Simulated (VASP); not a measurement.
# LaTe (Fm-3m) in VASP: notebook

LaTe is run at these levels: PBEsol+D3(BJ); tasks: single point.

All numbers are computed with VASP 6.6.1; they aren't measurements. Logs are shortened: lines on timing, memory, paths and dates and some standing lists are left out, and cuts for length are marked.

### 1 The cell of the first run

It takes space group Fm-3m (No. 225, cubic). The conventional cell has a = 6.305 Å, b = 6.305 Å, c = 6.305 Å, α = 90.00°, β = 90.00°, γ = 90.00°. La (site symmetry m-3m) has 6 Te at 3.15 Å within 4.1 Å. Within 4.1 Å of Te (site symmetry m-3m) lie 6 La at 3.15 Å.

### 2 Single point, PBEsol+D3(BJ)

File INCAR:

```
SYSTEM = LaTe
  ALGO = Normal
  EDIFF = 1E-6
  ENCUT = 500
  GGA = PS
  GGA_COMPAT = .FALSE.
  ISIF = 2
  ISMEAR = 0
  IVDW = 12
  LASPH = .TRUE.
  LCHARG = .FALSE.
  LMAXMIX = 6
  LREAL = .FALSE.
  LWAVE = .FALSE.
  NBANDS = 16
  NELM = 200
  PREC = Accurate
  SIGMA = 0.1
```

File KPOINTS:

```
k-points
0
G
  12 12 12
  0 0 0
```

File POSCAR:

```
LaTe
1.0
    0.0000000000      3.1523702812      3.1523702812
    3.1523702812      0.0000000000      3.1523702812
    3.1523702812      3.1523702812      0.0000000000
La Te
1 1
Direct
    0.0000000000      0.0000000000      0.0000000000
    0.5000000000      0.5000000000      0.5000000000
```

Potentials or basis: VASP PAW PBE potentials, release 64 (La, Te).

On the command line:

```
cat potpaw_PBE.64/La/POTCAR potpaw_PBE.64/Te/POTCAR > POTCAR
mpirun -np 1 vasp_std > vasp.out
```

OUTCAR:

```text
SYSTEM = LaTe
   EDIFF = 1E-6
   ENCUT = 500
   GGA = PS
   ISIF = 2
   ISMEAR = 0
   IVDW = 12
   LASPH = .TRUE.
   LREAL = .FALSE.
   NELM = 200
   PREC = Accurate
 IVDW          = 12

 ion  position               nearest neighbor table
   1  0.000  0.000  0.000-   2 3.15   2 3.15   2 3.15   2 3.15   2 3.15   2 3.15
   2  0.500  0.500  0.500-   1 3.15   1 3.15   1 3.15   1 3.15   1 3.15   1 3.15

  LATTYP: Found a face centered cubic cell.
 ALAT       =     6.3047405624

  Lattice vectors:

 A1 = (   0.0000000000,   3.1523702812,   3.1523702812)
 A2 = (   3.1523702812,   0.0000000000,   3.1523702812)
 A3 = (   3.1523702812,   3.1523702812,   0.0000000000)

Analysis of symmetry for initial positions (statically):
=====================================================================
 Subroutine PRICEL returns:
 Original cell was already a primitive cell.

 Routine SETGRP: Setting up the symmetry group for a
 face centered cubic supercell.

 Subroutine GETGRP returns: Found 48 space group operations
 (whereof 48 operations were pure point group operations)
 out of a pool of 48 trial point group operations.

The static configuration has the point symmetry O_h .

Analysis of symmetry for dynamics (positions and initial velocities):
=====================================================================
 Subroutine PRICEL returns:
 Original cell was already a primitive cell.

 Routine SETGRP: Setting up the symmetry group for a
 face centered cubic supercell.

 Subroutine GETGRP returns: Found 48 space group operations
 (whereof 48 operations were pure point group operations)
 out of a pool of 48 trial point group operations.

The dynamic configuration has the point symmetry O_h .

 Subroutine INISYM returns: Found 48 space group operations
 (whereof 48 operations are pure point group operations),
 and found     1 'primitive' translations

----------------------------------------------------------------------------------------

                                     Primitive cell

  volume of cell :      62.6530

  direct lattice vectors                    reciprocal lattice vectors
     0.000000000  3.152370281  3.152370281    -0.158610809  0.158610809  0.158610809
     3.152370281  0.000000000  3.152370281     0.158610809 -0.158610809  0.158610809
     3.152370281  3.152370281  0.000000000     0.158610809  0.158610809 -0.158610809

  length of vectors
     4.458124805  4.458124805  4.458124805     0.274721980  0.274721980  0.274721980

  position of ions in fractional coordinates (direct lattice)
     0.000000000  0.000000000  0.000000000
     0.500000000  0.500000000  0.500000000

  ion indices of the primitive-cell ions
   primitive index   ion index
                 1           1
                 2           2

----------------------------------------------------------------------------------------

 KPOINTS: k-points

Automatic generation of k-mesh.
 Grid dimensions read from file:
 generate k-points for:   12   12   12

 Generating k-lattice:

  Cartesian coordinates                     Fractional coordinates (reciprocal lattice)
    -0.013217567  0.013217567  0.013217567     0.083333333  0.000000000  0.000000000
     0.013217567 -0.013217567  0.013217567     0.000000000  0.083333333  0.000000000
     0.013217567  0.013217567 -0.013217567     0.000000000  0.000000000  0.083333333

  Length of vectors
     0.022893498  0.022893498  0.022893498

  Shift w.r.t. Gamma in fractional coordinates (k-lattice)
     0.000000000  0.000000000  0.000000000

 Subroutine IBZKPT returns following result:
 ===========================================

 Found     72 irreducible k-points:

 Following reciprocal coordinates:
            Coordinates               Weight
  0.000000  0.000000  0.000000      1.000000
  0.083333  0.000000  0.000000      8.000000
  0.166667  0.000000  0.000000      8.000000
  0.250000  0.000000  0.000000      8.000000
  0.333333  0.000000  0.000000      8.000000
  0.416667  0.000000  0.000000      8.000000
[... 16 lines left out ...]
  0.500000  0.166667  0.000000     24.000000
 -0.416667  0.166667  0.000000     24.000000
 [... further k-points ...]
   k-points           NKPTS =     72   k-points in BZ     NKDIM =     72   number of bands    NBANDS=     16
   number of dos      NEDOS =    301   number of ions     NIONS =      2
   total plane-waves  NPLWV =  46656
   dimension x,y,z NGX =    36 NGY =   36 NGZ =   36
   dimension x,y,z NGXF=    72 NGYF=   72 NGZF=   72
   ions per type =               1   1
   NGX,Y,Z   is equivalent  to a cutoff of  13.42, 13.42, 13.42 a.u.
   NGXF,Y,Z  is equivalent  to a cutoff of  26.85, 26.85, 26.85 a.u.
 SYSTEM =  LaTe
   PREC   = accura    normal or accurate (medium, high low for compatibility)
   ISTART =      0    job   : 0-new  1-cont  2-samecut
   ICHARG =      2    charge: 1-file 2-atom 10-const
   ISPIN  =      1    spin polarized calculation?
   LNONCOLLINEAR =      F non collinear calculations
   LSORBIT =      F    spin-orbit coupling
   LASPH  =      T    aspherical Exc in radial PAW
   ENCUT  =  500.0 eV  36.75 Ry    6.06 a.u.   8.13  8.13  8.13*2*pi/ulx,y,z
   NELM   =    200;   NELMIN=  2; NELMDL= -5     # of ELM steps
   EDIFF  = 0.1E-05   stopping-criterion for ELM
   LREAL  =      F    real-space projection
   EDIFFG = 0.1E-04   stopping-criterion for IOM
   NSW    =      0    number of steps for IOM
   IBRION =     -1    ionic relax: 0-MD 1-quasi-New 2-CG
   NFREE  =      0    steps in history (QN), initial steepest desc. (CG)
   ISIF   =      2    stress and relaxation
   ISYM   =      2    0-nonsym 1-usesym 2-fastsym
   POTIM  = 0.5000    time-step for ionic-motion
   TEBEG  =    0.0;   TEEND  =   0.0 temperature during run
   PSTRESS=    0.0 pullay stress
   NELECT =      17.0000    total number of electrons
   NUPDOWN=      -1.0000    fix difference up-down
   EMIN   =  10.00;   EMAX   =-10.00  energy-range for DOS
   EFERMI =   0.00;   METHOD = LEGACY
   ISMEAR =     0;   SIGMA  =   0.10  broadening in eV -4-tet -1-fermi 0-gaus
   EFERMI_NEDOS =   21; number of points for ismear=-14 and -15
   IALGO  =     38    algorithm
   IMIX   =      4    mixing-type and parameters
     AMIX     =   0.40;   BMIX     =  1.00
     AMIX_MAG =   1.60;   BMIX_MAG =  1.00
  volume/ion in A,a.u.               =      31.33       211.40
  Fermi-wavevector in a.u.,A,eV,Ry     =   1.059849  2.002824 15.283145  1.123279
  Thomas-Fermi vector in A             =   2.195209
   LORBIT       =      0    0 simple, 1 ext, 2 COOP (PROOUT), +10 PAW based schemes
   GGA     = PS    functional components
   LHFCALC =     F    Hartree Fock is set to
   AEXX    =    0.0000 exact exchange contribution
   IVDW    =    12    specifies the selected vdW correction
   LEPSILON=     F    determine dielectric tensor
   LRPA    =     F    only Hartree local field effects (RPA)
 non-spin polarized calculation
 Gauss-broadening in eV      SIGMA  =   0.10
  energy-cutoff  :      500.00
  volume of cell :       62.65
 maximum number of plane-waves:      1639
 NGX is ok and might be reduce to    36
   NGX = 17   NGY = 17   NGZ = 17

 number of electron      17.0000000 magnetization

 Free energy of the ion-electron system (eV)
  ---------------------------------------------------
  ext. energy  EPLUGINS =         0.00000000
  ---------------------------------------------------
  free energy    TOTEN  =       -12.05735615 eV

  energy without entropy =      -12.05196489  energy(sigma->0) =      -12.05466052

 E-fermi :   8.8351     XC(G=0):  -9.9488

 val. band max:        8.8051389605   @ k =   0.0833   0.0000   0.0000
 cond. band min:       8.8577867114   @ k =  -0.1667   0.2500   0.0833
 fundamental gap:      0.0526477509
 Fermi energy:         8.8351429012

 k-point     1 :       0.0000    0.0000    0.0000
  band No.  band energies     occupation
      1     -24.3976      2.00000
      2      -8.0765      2.00000
      3      -8.0765      2.00000
      4      -8.0765      2.00000
      5      -3.6075      2.00000
      6       6.5887      2.00000
[... 8 lines left out ...]
     15      10.6555      0.00000
     16      10.6555      0.00000

 k-point     2 :       0.0833    0.0000    0.0000
  band No.  band energies     occupation
      1     -24.3954      2.00000
      2      -8.1267      2.00000
      3      -8.0775      2.00000
      4      -8.0775      2.00000
      5      -3.5179      2.00000
      6       6.2369      2.00000
[... 8 lines left out ...]
     15      10.6569      0.00000
     16      10.6641      0.00000

 k-point     3 :       0.1667    0.0000    0.0000
  band No.  band energies     occupation
      1     -24.3896      2.00000
      2      -8.2566      2.00000
      3      -8.0805      2.00000
      4      -8.0805      2.00000
      5      -3.2759      2.00000
      6       5.4911      2.00000
[... 8 lines left out ...]
     15      10.6597      0.00000
     16      10.6920      0.00000

 k-point     4 :       0.2500    0.0000    0.0000
  band No.  band energies     occupation
      1     -24.3816      2.00000
      2      -8.4195      2.00000
      3      -8.0844      2.00000
      4      -8.0844      2.00000
      5      -2.9467      2.00000
      6       4.7024      2.00000
[... 8 lines left out ...]
     15      10.6638      0.00000
     16      10.7479      0.00000
[... 324 lines left out ...]
 k-point    22 :       0.4167    0.1667    0.0000
  band No.  band energies     occupation
      1     -24.3670      2.00000
      2      -8.5544      2.00000
      3      -8.1440      2.00000
      4      -8.1359      2.00000
      5      -2.6623      2.00000
      6       4.0673      2.00000
[... 8 lines left out ...]
     15      10.6372      0.00000
     16      10.8660      0.00000

 k-point    23 :       0.5000    0.1667    0.0000
  band No.  band energies     occupation
      1     -24.3629      2.00000
      2      -8.6170      2.00000
      3      -8.1652      2.00000
      4      -8.1265      2.00000
      5      -2.5164      2.00000
      6       3.8846      2.00000
[... 8 lines left out ...]
     15      10.6313      0.00000
     16      10.9425      0.00000

 k-point    24 :      -0.4167    0.1667    0.0000
  band No.  band energies     occupation
      1     -24.3624      2.00000
      2      -8.6271      2.00000
      3      -8.1842      2.00000
      4      -8.1109      2.00000
      5      -2.4654      2.00000
      6       3.7876      2.00000
[... 8 lines left out ...]
     15      10.6289      0.00000
     16      11.0590      0.00000

 [... further k-points ...]

------------------------ aborting loop because EDIFF is reached ----------------------------------------

 Edisp (eV)   -1.04142

 E8    (eV) :    -0.7648

  FORCE on cell =-STRESS in cart. coord.  units (eV):
  Direction    XX          YY          ZZ          XY          YZ          ZX
  --------------------------------------------------------------------------------------
  -------------------------------------------------------------------------------------
  Total      -0.01992    -0.01992    -0.01992    -0.00000     0.00000    -0.00000
  in kB      -0.50928    -0.50928    -0.50928    -0.00000     0.00000    -0.00000
  external pressure =       -0.51 kB  Pullay stress =        0.00 kB

 VOLUME and BASIS-vectors are now :
 -----------------------------------------------------------------------------
  energy-cutoff  :      500.00
  volume of cell :       62.65
      direct lattice vectors                 reciprocal lattice vectors
     0.000000000  3.152370281  3.152370281    -0.158610809  0.158610809  0.158610809
     3.152370281  0.000000000  3.152370281     0.158610809 -0.158610809  0.158610809
     3.152370281  3.152370281  0.000000000     0.158610809  0.158610809 -0.158610809

 POSITION                                       TOTAL-FORCE (eV/Angst)
 -----------------------------------------------------------------------------------
      0.00000      0.00000      0.00000         0.000000     -0.000000      0.000000
      3.15237      3.15237      3.15237        -0.000000      0.000000     -0.000000
 -----------------------------------------------------------------------------------
    total drift:                                0.000000      0.000000      0.000000

  FREE ENERGIE OF THE ION-ELECTRON SYSTEM (eV)
  ---------------------------------------------------
  free  energy   TOTEN  =       -13.0987718207 eV

  energy  without entropy=      -13.0933805598  energy(sigma->0) =      -13.09607619
```

Wall time 2.1 min (1 thread of Intel Xeon (Emerald Rapids), shared host); peak memory 0.28 GiB.

What came out:

| Quantity | Value |
| --- | --- |
| Free energy | -13.0988 eV |
| Pressure | -0.1 GPa |
| Band gap on the k mesh | zero (an odd number of electrons rules out a gap without spin polarisation) |
| Dispersion energy per atom | -0.521 eV |

Caveat: the PAW data sets were made with another functional, which shifts forces and pressure a little; spin-orbit coupling is left out, which moves the levels of the heavy elements; an odd number of electrons without spin polarisation forces a metal; a magnetic or distorted state may lie lower.

[end of part 1 of 2]

The gap in the log of VASP goes by the Fermi energy; the results here count the filled bands.